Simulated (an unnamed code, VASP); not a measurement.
# Cross-check of FeBiO3 between VASP and the unnamed code, part 2 of 3

Aim: how closely do two programs agree when they are given the same cell, functional and k mesh? The cell is taken from a series of VASP runs on this material, whose earlier steps may have relaxed, scaled or displaced it; both programs get it as it stands.

VASP 6.6.1 and the unnamed code.

So far: Starting point; the unnamed code: zone-centre phonons, LDA, DFT+U.

## (3) VASP: zone-centre phonons, LDA, DFT+U

Level of this step: LDA, DFT+U (Fe d 5 eV), spin-polarised from a ferromagnetic start; plane waves and PAW (Fe, Bi_d, O) (VASP).

The same cell, functional (in two slightly different forms), mesh and smearing now go to VASP, with its own data sets and cutoff.

Lines of VASP's logs that name or quote its potential files are left out.

File INCAR:

```
SYSTEM = FeBiO3
PREC = Accurate
ENCUT = 520
EDIFF = 1E-08
NELM = 100
ISMEAR = 0
SIGMA = 0.05
LREAL = .FALSE.
ALGO = Normal
GGA = CA
NBANDS = 62
ISPIN = 2
MAGMOM = 4.35 4.35 0.019 0.019 0.186 0.186 0.186 0.186 0.186 0.186
LDAU = .TRUE.
LDAUTYPE = 2
LDAUL = 2 -1 -1
LDAUU = 5 0 0
LDAUJ = 0 0 0
LDAUPRINT = 1
LASPH = .TRUE.
LMAXMIX = 4
LORBIT = 11
LWAVE = .FALSE.
LCHARG = .FALSE.
KPAR = 8
IBRION = 6
NFREE = 2
POTIM = 0.015
ISIF = 2
NSW = 1
```

File POSCAR:

```
FeBiO3
1.0
    2.7504224787      1.5879571585      4.5143035215
   -2.7504224787      1.5879571585      4.5143035215
    0.0000000000     -3.1759143169      4.5143035215
Fe Bi O
2 2 6
Direct
    0.2217903325      0.2217903325      0.2217903325
    0.7217903325      0.7217903325      0.7217903325
    0.9953359367      0.9953359367      0.9953359367
    0.4953359367      0.4953359367      0.4953359367
    0.3919363528      0.5364934823      0.9385438958
    0.9385438958      0.3919363528      0.5364934823
    0.5364934823      0.9385438958      0.3919363528
    0.4385438958      0.0364934823      0.8919363528
    0.0364934823      0.8919363528      0.4385438958
    0.8919363528      0.4385438958      0.0364934823
```

File KPOINTS:

```
Automatic mesh
0
Gamma
6 6 6
0 0 0
```

Potentials, in the order of the species: Fe, Bi_d and O (LDA family, release 64).

Started as:

```console
$ mpirun -np 8 vasp_std
```

Log:

```text
[banner, memory and clock lines left out]
running    8 mpi-ranks, on    1 nodes
 distrk:  each k-point on    1 cores,    8 groups
 distr:  one band on    1 cores,    1 groups

 POSCAR found type information on POSCAR FeBiO
 POSCAR found :  3 types and      10 ions
|                                                                             |
|           W    W    AA    RRRRR   N    N  II  N    N   GGGG   !!!           |
|           W    W   A  A   R    R  NN   N  II  NN   N  G    G  !!!           |
|           W    W  A    A  R    R  N N  N  II  N N  N  G       !!!           |
|           W WW W  AAAAAA  RRRRR   N  N N  II  N  N N  G  GGG   !            |
|           WW  WW  A    A  R   R   N   NN  II  N   NN  G    G                |
|           W    W  A    A  R    R  N    N  II  N    N   GGGG   !!!           |
|                                                                             |
|     For optimal performance we recommend to set                             |
|       NCORE = 2 up to number-of-cores-per-socket                            |
|     NCORE specifies how many cores store one orbital (NPAR=cpu/NCORE).      |
|     This setting can greatly improve the performance of VASP for DFT.       |
|     The default, NCORE=1 might be grossly inefficient on modern             |
|     multi-core architectures or massively parallel machines. Do your        |
|     Unfortunately you need to use the default for GW and RPA                |
|     calculations (for HF NCORE is supported but not extensively tested      |
|     yet).                                                                   |
|                                                                             |

 LDA part: xc-table for (Slater(with rela. corr.)+CA(PZ))
 , standard interpolation
 POSCAR, INCAR and KPOINTS ok, starting setup
 FFT: planning ... GRIDC
 FFT: planning ... GRID_SOFT
 FFT: planning ... GRID
 WAVECAR not read
 entering main loop
       N       E                     dE             d eps       ncg     rms          rms(c)
DAV:   1     0.111575256868E+04    0.11158E+04   -0.36899E+04  7952   0.167E+03
DAV:   2     0.125851223125E+03   -0.98990E+03   -0.89998E+03  8128   0.492E+02
DAV:   3    -0.732882419664E+02   -0.19914E+03   -0.18743E+03  8864   0.218E+02
DAV:   4    -0.862424597172E+02   -0.12954E+02   -0.12798E+02  9608   0.602E+01
DAV:   5    -0.866681371180E+02   -0.42568E+00   -0.42516E+00 11224   0.111E+01    0.427E+01
DAV:   6    -0.688136679986E+02    0.17854E+02   -0.62367E+01 12724   0.107E+02    0.609E+01
DAV:   7    -0.697796327507E+02   -0.96596E+00   -0.15480E+01 10136   0.324E+01    0.300E+01
DAV:   8    -0.695098700245E+02    0.26976E+00   -0.19422E+00 11376   0.699E+00    0.212E+01
DAV:   9    -0.693797052078E+02    0.13016E+00   -0.50764E-01 10512   0.103E+01    0.847E+00
DAV:  10    -0.694098671283E+02   -0.30162E-01   -0.11280E-01  9578   0.447E+00    0.188E+00
DAV:  11    -0.693960940906E+02    0.13773E-01   -0.32536E-02 10336   0.236E+00    0.115E+00
DAV:  12    -0.693934722672E+02    0.26218E-02   -0.21877E-02 11904   0.169E+00    0.479E-01
DAV:  13    -0.693941349593E+02   -0.66269E-03   -0.59262E-03 10400   0.394E-01    0.964E-02
DAV:  14    -0.693941947972E+02   -0.59838E-04   -0.73543E-04 11420   0.262E-01    0.127E-01
DAV:  15    -0.693942034166E+02   -0.86195E-05   -0.10832E-04 10902   0.834E-02    0.217E-02
DAV:  16    -0.693942007152E+02    0.27014E-05   -0.91317E-06 11200   0.281E-02    0.177E-02
DAV:  17    -0.693941997721E+02    0.94304E-06   -0.42635E-06 11930   0.193E-02    0.206E-02
DAV:  18    -0.693941996827E+02    0.89393E-07   -0.68713E-07 12088   0.807E-03    0.953E-03
DAV:  19    -0.693941996877E+02   -0.49622E-08   -0.25929E-07 11126   0.460E-03    0.218E-03
DAV:  20    -0.693941996828E+02    0.49049E-08   -0.98476E-08  8744   0.317E-03
   1 F= -.69394200E+02 E0= -.69394200E+02  d E =-.404653E-14  mag=    10.0000
[... from here on, the cycles between the ionic steps are left out ...]
   8 F= -.69393012E+02 E0= -.69393012E+02  d E =-.158197E-14  mag=    10.0000
   9 F= -.69392931E+02 E0= -.69392931E+02  d E =-.384344E-13  mag=    10.0000
  10 F= -.69393452E+02 E0= -.69393452E+02  d E =-.203342E-13  mag=    10.0000
  11 F= -.69393548E+02 E0= -.69393548E+02  d E =-.152892E-14  mag=    10.0000
  12 F= -.69392770E+02 E0= -.69392770E+02  d E =-.702469E-14  mag=    10.0000
  13 F= -.69392959E+02 E0= -.69392959E+02  d E =-.393334E-14  mag=    10.0000
  14 F= -.69393181E+02 E0= -.69393181E+02  d E =-.885354E-14  mag=    10.0000
 Finite differences progress:
  Degree of freedom:   7/  7
  Displacement:        1/  2
  Total:              13/ 14
 bond charge predicted
       N       E                     dE             d eps       ncg     rms          rms(c)
DAV:   1    -0.693902182783E+02    0.29627E-02   -0.30149E+00 28232   0.640E+00    0.623E-01
DAV:   2    -0.693936242675E+02   -0.34060E-02   -0.46337E-02 35048   0.151E+00    0.530E-01
DAV:   3    -0.693935013660E+02    0.12290E-03   -0.19117E-03 37944   0.508E-01    0.375E-01
DAV:   4    -0.693933059491E+02    0.19542E-03   -0.48547E-04 42976   0.231E-01    0.249E-01
DAV:   5    -0.693933101560E+02   -0.42068E-05   -0.29099E-04 38774   0.197E-01    0.382E-02
DAV:   6    -0.693933082823E+02    0.18736E-05   -0.58548E-05 35418   0.585E-02    0.293E-02
DAV:   7    -0.693933078004E+02    0.48193E-06   -0.51012E-06 39360   0.281E-02    0.272E-02
DAV:   8    -0.693933076964E+02    0.10400E-06   -0.19077E-06 37744   0.120E-02    0.493E-03
DAV:   9    -0.693933076831E+02    0.13310E-07   -0.42961E-07 39800   0.812E-03    0.234E-03
DAV:  10    -0.693933076894E+02   -0.63428E-08   -0.95591E-08 30146   0.180E-03
  15 F= -.69393308E+02 E0= -.69393308E+02  d E =-.208226E-14  mag=    10.0000
 Finite differences progress:
  Degree of freedom:   7/  7
  Displacement:        2/  2
  Total:              14/ 14
```

[end of part 2 of 3]

[Lines on the potential files, build, host, timing and source positions are cut from VASP's logs without a mark.]

[Logs are printed without paths, hosts, clocks, repeated set-up lines and the standing remarks that a program may print on its own settings, such as how far it seeks lower states.]

[Hosts, paths, dates, database ids (printed as entryN), source tags and the programs' standing remarks are cut or masked in the printed files.]
